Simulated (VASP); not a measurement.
# Na16F15 (a cell with a defect) in VASP: electric field gradients with PBEsol

Aim: the electric field gradients of Na16F15 (a cell with a defect) with PBEsol.

All numbers are computed with VASP 6.6.1; they aren't measurements. Logs are shortened: lines on timing, memory, paths and dates and some standing lists are left out, and cuts for length are marked.

### Step 1. The cell of the first run

The cell holds a defect, 31 atoms: a = 8.015 Å, b = 8.015 Å, c = 8.015 Å, α = 109.47°, β = 109.47°, γ = 109.47°.

### Step 2. Electric field gradients, PBEsol, collinear spin

INCAR

```
SYSTEM = Na16F15
PREC = Accurate
ENCUT = 520
EDIFF = 1E-8
ISMEAR = -1
SIGMA = 0.01
LREAL = Auto
LASPH = .True.
NELM = 150
ALGO = Normal
ISIF = 2
LWAVE = .False.
LCHARG = .False.
ISPIN = 2
MAGMOM = 0 0 0 0 0 0.01 0.01 0 0 0.01 0 0.01 0 0 0.01 0.01 0 0 0 0 0 0 0 0 0 0 0 0 0 0 0
LORBIT = 11
NUPDOWN = 1.0
GGA = PS
LEFG = .True.
NBANDS = 134
```

KPOINTS

```
Automatic mesh
0
Gamma
  1 1 1
  0 0 0
```

POSCAR

```
Na16F15
1.0
   -4.6274957411      4.6274957411      4.6274957411
    4.6274957411     -4.6274957411      4.6274957411
    4.6274957411      4.6274957411     -4.6274957411
Na F
16 15
Direct
   -0.0016757896     -0.0001415512      0.0000830294
   -0.0016664493      0.2498540660      0.7500717054
   -0.0016780077      0.4998397756      0.5000721066
   -0.0016592931      0.7498553711      0.2500722939
    0.2483218602     -0.0001577619      0.7500627841
    0.2396609497      0.2411875257      0.5000901351
    0.2396517446      0.4998497806      0.2413970806
    0.2483291007      0.7498589419      0.0000808489
    0.4983377257     -0.0001396574      0.5000773394
    0.4983298421      0.2411631078      0.2413761745
    0.4983282633      0.4998576053      0.0000838143
    0.4983216096      0.7585390368      0.7587436049
    0.7483270873     -0.0001633603      0.2500611770
    0.7483361962      0.2498652222      0.0000826880
    0.7570030300      0.4998387889      0.7587465507
    0.7570231872      0.7585454024      0.5000877765
   -0.0016730570     -0.0001380325      0.5000694032
   -0.0015286731      0.2499244725      0.2501517604
   -0.0016717727      0.4998479799      0.0000752360
   -0.0018239974      0.7497747018      0.7500084923
    0.2484086656      0.0000214009      0.2501639945
    0.2484000423      0.2499195924      0.0002231128
    0.2484104039      0.4998600111      0.7500100615
    0.2483952153      0.7497688475      0.5000698640
    0.4983314685     -0.0001549232      0.0000711389
    0.4983238269      0.2499218341      0.7500108522
    0.4983270777      0.7497828431      0.2501608626
    0.7482539962     -0.0002930462      0.7500013203
    0.7482443015      0.2499256974      0.5000663984
    0.7482541107      0.4998669716      0.2501641781
    0.7482430839      0.7497553808     -0.0000976955
```

Potentials or basis: VASP PAW PBE potentials, release 64 (Na_pv, F).

On the command line:

```
$ cat potpaw_PBE.64/Na_pv/POTCAR potpaw_PBE.64/F/POTCAR > POTCAR
$ mpirun -np 1 vasp_std > vasp.out
```

OUTCAR:

```text
SYSTEM = Na16F15
   PREC = Accurate
   ENCUT = 520
   EDIFF = 1E-8
   ISMEAR = -1
   LREAL = Auto
   LASPH = .True.
   NELM = 150
   ISIF = 2
   ISPIN = 2
   LORBIT = 11
   NUPDOWN = 1.0
   GGA = PS

 ion  position               nearest neighbor table
   1  0.998  1.000  0.000-  18 2.31  22 2.31  28 2.31  21 2.31  31 2.31  20 2.31
   2  0.998  0.250  0.750-  17 2.31  19 2.31  23 2.31  22 2.31  28 2.31  29 2.31
   3  0.998  0.500  0.500-  18 2.31  29 2.31  30 2.31  24 2.31  23 2.31  20 2.31
   4  0.998  0.750  0.250-  19 2.31  17 2.31  24 2.31  21 2.31  30 2.31  31 2.31
   5  0.248  1.000  0.750-  17 2.31  25 2.31  26 2.31  24 2.31  20 2.31  22 2.31
   6  0.240  0.241  0.500-  17 2.23  21 2.31  23 2.31  26 2.31  18 2.31
   7  0.240  0.500  0.241-  19 2.23  27 2.31  24 2.31  22 2.31  18 2.31
   8  0.248  0.750  0.000-  25 2.31  19 2.31  20 2.31  23 2.31  27 2.31  21 2.31
   9  0.498  1.000  0.500-  29 2.31  27 2.31  28 2.31  21 2.31  26 2.31  24 2.31
  10  0.498  0.241  0.241-  25 2.23  22 2.31  30 2.31  29 2.31  21 2.31
  11  0.498  0.500  0.000-  23 2.31  31 2.31  30 2.31  27 2.31  26 2.31  22 2.31
  12  0.498  0.759  0.759-  25 2.23  24 2.31  28 2.31  23 2.31  31 2.31
  13  0.748  1.000  0.250-  17 2.31  25 2.31  18 2.31  27 2.31  31 2.31  29 2.31
  14  0.748  0.250  0.000-  19 2.31  25 2.31  26 2.31  18 2.31  28 2.31  30 2.31
  15  0.757  0.500  0.759-  19 2.23  31 2.31  29 2.31  20 2.31  26 2.31
  16  0.757  0.759  0.500-  17 2.23  30 2.31  28 2.31  20 2.31  27 2.31
  17  0.998  1.000  0.500-  16 2.23   6 2.23  13 2.31   2 2.31   5 2.31   4 2.31
  18  0.998  0.250  0.250-   3 2.31   1 2.31  13 2.31  14 2.31   7 2.31   6 2.31
  19  0.998  0.500  0.000-   7 2.23  15 2.23  14 2.31   4 2.31   2 2.31   8 2.31
  20  0.998  0.750  0.750-   1 2.31   3 2.31   8 2.31  16 2.31  15 2.31   5 2.31
  21  0.248  0.000  0.250-   1 2.31   9 2.31   4 2.31   6 2.31  10 2.31   8 2.31
  22  0.248  0.250  0.000-   1 2.31  11 2.31  10 2.31   2 2.31   7 2.31   5 2.31
  23  0.248  0.500  0.750-  11 2.31   3 2.31   2 2.31   6 2.31   8 2.31  12 2.31
  24  0.248  0.750  0.500-   3 2.31   9 2.31  12 2.31   4 2.31   5 2.31   7 2.31
  25  0.498  1.000  0.000-  12 2.23  10 2.23  13 2.31   8 2.31  14 2.31   5 2.31
  26  0.498  0.250  0.750-  11 2.31   9 2.31   5 2.31  14 2.31   6 2.31  15 2.31
  27  0.498  0.750  0.250-   9 2.31  11 2.31   7 2.31  13 2.31   8 2.31  16 2.31
  28  0.748  1.000  0.750-   9 2.31   1 2.31  12 2.31  16 2.31   2 2.31  14 2.31
  29  0.748  0.250  0.500-   9 2.31   3 2.31  15 2.31  10 2.31   2 2.31  13 2.31
  30  0.748  0.500  0.250-  11 2.31   3 2.31  16 2.31  10 2.31  14 2.31   4 2.31
  31  0.748  0.750  1.000-  11 2.31   1 2.31  15 2.31  13 2.31   4 2.31  12 2.31

  LATTYP: Found a body centered cubic cell.
 ALAT       =     9.2549914822

  Lattice vectors:

 A1 = (  -4.6274957411,   4.6274957411,   4.6274957411)
 A2 = (   4.6274957411,  -4.6274957411,   4.6274957411)
 A3 = (   4.6274957411,   4.6274957411,  -4.6274957411)

Analysis of symmetry for initial positions (statically):
=====================================================================
 Subroutine PRICEL returns:
[... 528 lines left out ...]
      0.00822      2.30704      4.61804        -0.001179      0.002478      0.001209
      4.63404      4.62005      2.30494        -0.003638      0.000733      0.002193
 -----------------------------------------------------------------------------------
    total drift:                               -0.056568      0.064579      0.063830

  FREE ENERGIE OF THE ION-ELECTRON SYSTEM (eV)
  ---------------------------------------------------
  free  energy   TOTEN  =      -132.2178446978 eV

  energy  without entropy=     -132.2178446978  energy(sigma->0) =     -132.21784470

 Electric field gradients (V/A^2)
---------------------------------------------------------------------
 ion       V_xx      V_yy      V_zz      V_xy      V_xz      V_yz
---------------------------------------------------------------------
   1      -0.000     0.000    -0.000    -0.213    -0.214    -0.214
   2       0.525    -0.260    -0.265     0.004     0.005     0.004
   3       0.001     0.001    -0.002     0.221     0.221    -0.214
   4       0.528    -0.264    -0.264     0.004     0.004     0.004
   5      -0.264     0.532    -0.268     0.005     0.004     0.004
   6      -3.269    -3.261     6.530     0.002     0.003     0.002
[... 23 lines left out ...]
  30       1.472    -2.947     1.475    -0.008    -2.175    -0.009
  31       1.472     1.478    -2.950     2.163    -0.008    -0.012
---------------------------------------------------------------------

 Electric field gradients after diagonalization (V/A^2)
 (convention: |V_zz| > |V_xx| > |V_yy|)
----------------------------------------------------------------------
 ion       V_xx      V_yy      V_zz     asymmetry (V_yy - V_xx)/ V_zz
----------------------------------------------------------------------
   1       0.214     0.213    -0.427       0.003
   2      -0.267    -0.258     0.525       0.016
   3       0.224     0.213    -0.438       0.025
   4      -0.268    -0.260     0.528       0.014
   5      -0.271    -0.261     0.532       0.018
   6      -3.269    -3.261     6.530       0.001
[... 23 lines left out ...]
  30      -2.947    -0.701     3.649       0.615
  31      -2.950    -0.688     3.637       0.622
----------------------------------------------------------------------

           NMR quadrupolar parameters

 Cq : quadrupolar parameter    Cq=e*Q*V_zz/h
 eta: asymmetry parameters     (V_yy - V_xx)/ V_zz
 Q  : nuclear electric quadrupole moment in mb (millibarn)
----------------------------------------------------------------------
 ion       Cq(MHz)       eta       Q (mb)
----------------------------------------------------------------------
   1      -0.001       0.003       1.000
   2       0.001       0.016       1.000
   3      -0.001       0.025       1.000
   4       0.001       0.014       1.000
   5       0.001       0.018       1.000
   6       0.016       0.001       1.000
[... 23 lines left out ...]
  30       0.009       0.615       1.000
  31       0.009       0.622       1.000
----------------------------------------------------------------------

 total charge

# of ion       s       p       d       tot
------------------------------------------
    1        0.054   5.997   0.000   6.051
    2        0.055   5.997   0.000   6.052
    3        0.054   5.997   0.000   6.051
    4        0.055   5.997   0.000   6.052
    5        0.055   5.997   0.000   6.052
    6        0.063   5.995   0.000   6.058
[... 23 lines left out ...]
   30        1.728   4.364   0.000   6.092
   31        1.728   4.364   0.000   6.092
--------------------------------------------------
tot         26.840 161.431   0.000 188.272

 magnetization (x)

# of ion       s       p       d       tot
------------------------------------------
    1        0.005   0.000   0.000   0.005
    2        0.005   0.000   0.000   0.005
    3        0.005   0.000   0.000   0.005
    4        0.005   0.000   0.000   0.005
    5        0.005   0.000   0.000   0.005
    6        0.016   0.004   0.000   0.020
[... 23 lines left out ...]
   30        0.003  -0.001   0.000   0.002
   31        0.003  -0.001   0.000   0.002
--------------------------------------------------
tot          0.184   0.009   0.000   0.193
```

stdout:

```text
POSCAR found type information on POSCAR NaF
 POSCAR found :  2 types and      31 ions
 scaLAPACK will be used
 -----------------------------------------------------------------------------
|                                                                             |
|                                                                             |
|     You enforced a specific xc type in the INCAR file but a different       |
|     I HOPE YOU KNOW WHAT YOU ARE DOING!                                     |
|                                                                             |
 -----------------------------------------------------------------------------

 LDA part: xc-table for (Slater+PW92), standard interpolation
 POSCAR, INCAR and KPOINTS ok, starting setup
 FFT: planning ... GRIDC
 FFT: planning ... GRID_SOFT
 FFT: planning ... GRID
 WAVECAR not read
 entering main loop
ion   1
     0.0000330     0.0028617     0.0028718     0.0000034     0.0028774     0.0000124
     0.0000455     0.0028617     0.0028718     0.0000034     0.0028774     0.0000124
     0.0000627     0.0028617     0.0028718     0.0000034     0.0028774     0.0000124
     0.0000863     0.0028617     0.0028718     0.0000034     0.0028774     0.0000124
[... 105 lines left out ...]
ion  11
     0.0000330     0.0028585    -0.0028704     0.0000032    -0.0028735    -0.0000407
     0.0000455     0.0028585    -0.0028704     0.0000032    -0.0028735    -0.0000407
     0.0000627     0.002858
```

It took 4.7 min on 1 thread of AMD EPYC 7R13 (Zen 3), shared host; peak memory 0.62 GiB.

Results:

```yaml
Free_energy: -132.2178 eV
Pressure: 1.1 GPa
Largest_force: 0.014 eV/Å
Net_moment: 1.00 μB per cell
Largest_electric_field_gradient_by_atom: Na -0.4, +0.5, +6.5 (each value once); F -2.1, +3.6, +3.7 (each value once) V/Å²
Valence_electrons_inside_the_program's_atomic_spheres: Na 6.05, 6.06 (each value once); F 6.10, 6.09 (each value once)
```

Forces on the atoms (eV/Å):
```
Na   0.002 -0.002 -0.002
Na   0.002 -0.002 -0.002
Na   0.002 -0.002 -0.002
Na   0.002 -0.002 -0.002
Na   0.002 -0.002 -0.002
Na   0.002 -0.002  0.009
Na   0.002  0.009 -0.002
Na   0.002 -0.002 -0.002
Na   0.002 -0.002 -0.002
Na   0.014 -0.002 -0.002
Na   0.002 -0.002 -0.002
Na  -0.009 -0.002 -0.002
Na   0.002 -0.002 -0.002
Na   0.002 -0.002 -0.002
Na   0.002 -0.013 -0.002
Na   0.002 -0.002 -0.014
F   -0.002  0.003  0.002
F   -0.002  0.004  0.003
F   -0.002  0.003  0.002
F   -0.002  0.001  0.002
F   -0.001  0.003  0.003
F   -0.001  0.004  0.002
F   -0.003  0.002  0.003
F   -0.003  0.003  0.003
F   -0.002  0.002  0.002
F   -0.002  0.001  0.003
F   -0.001  0.003  0.002
F   -0.003  0.002  0.002
F   -0.001  0.001  0.002
F   -0.001  0.002  0.001
F   -0.004  0.001  0.002
```

Electric field gradients, principal values (V/Å²):
```tsv
atom	least	middle	greatest (by size)
1 Na	0.213	0.214	-0.427
2 Na	-0.258	-0.267	0.525
3 Na	0.213	0.224	-0.438
4 Na	-0.260	-0.268	0.528
5 Na	-0.261	-0.271	0.532
6 Na	-3.261	-3.269	6.530
7 Na	-3.263	-3.267	6.530
8 Na	-0.258	-0.269	0.527
9 Na	0.213	0.224	-0.437
10 Na	-3.262	-3.267	6.529
11 Na	0.213	0.224	-0.437
12 Na	-3.260	-3.267	6.527
13 Na	-0.254	-0.267	0.522
14 Na	-0.257	-0.269	0.526
15 Na	-3.262	-3.272	6.533
16 Na	-3.262	-3.269	6.531
17 F	1.024	1.040	-2.064
18 F	-0.683	-2.950	3.633
19 F	1.023	1.038	-2.061
20 F	-0.682	-2.950	3.632
21 F	-0.689	-2.948	3.637
22 F	-0.687	-2.949	3.636
23 F	-0.706	-2.946	3.652
24 F	-0.707	-2.945	3.652
25 F	1.023	1.045	-2.068
26 F	-0.705	-2.948	3.652
27 F	-0.704	-2.950	3.654
28 F	-0.688	-2.948	3.636
29 F	-0.701	-2.949	3.650
30 F	-0.701	-2.947	3.649
31 F	-0.688	-2.950	3.637
```

Caveat: the k points lie up to 0.96 Å⁻¹ apart, too coarse for converged energies, forces and pressures; without QUAD_EFG the Cq values of the log hold for a quadrupole moment of 1 mb, not for the nuclei; the PAW data sets were made with another functional, which shifts forces and pressure a little; the total moment is fixed, so each spin has its own Fermi level and the state may be an excited one.
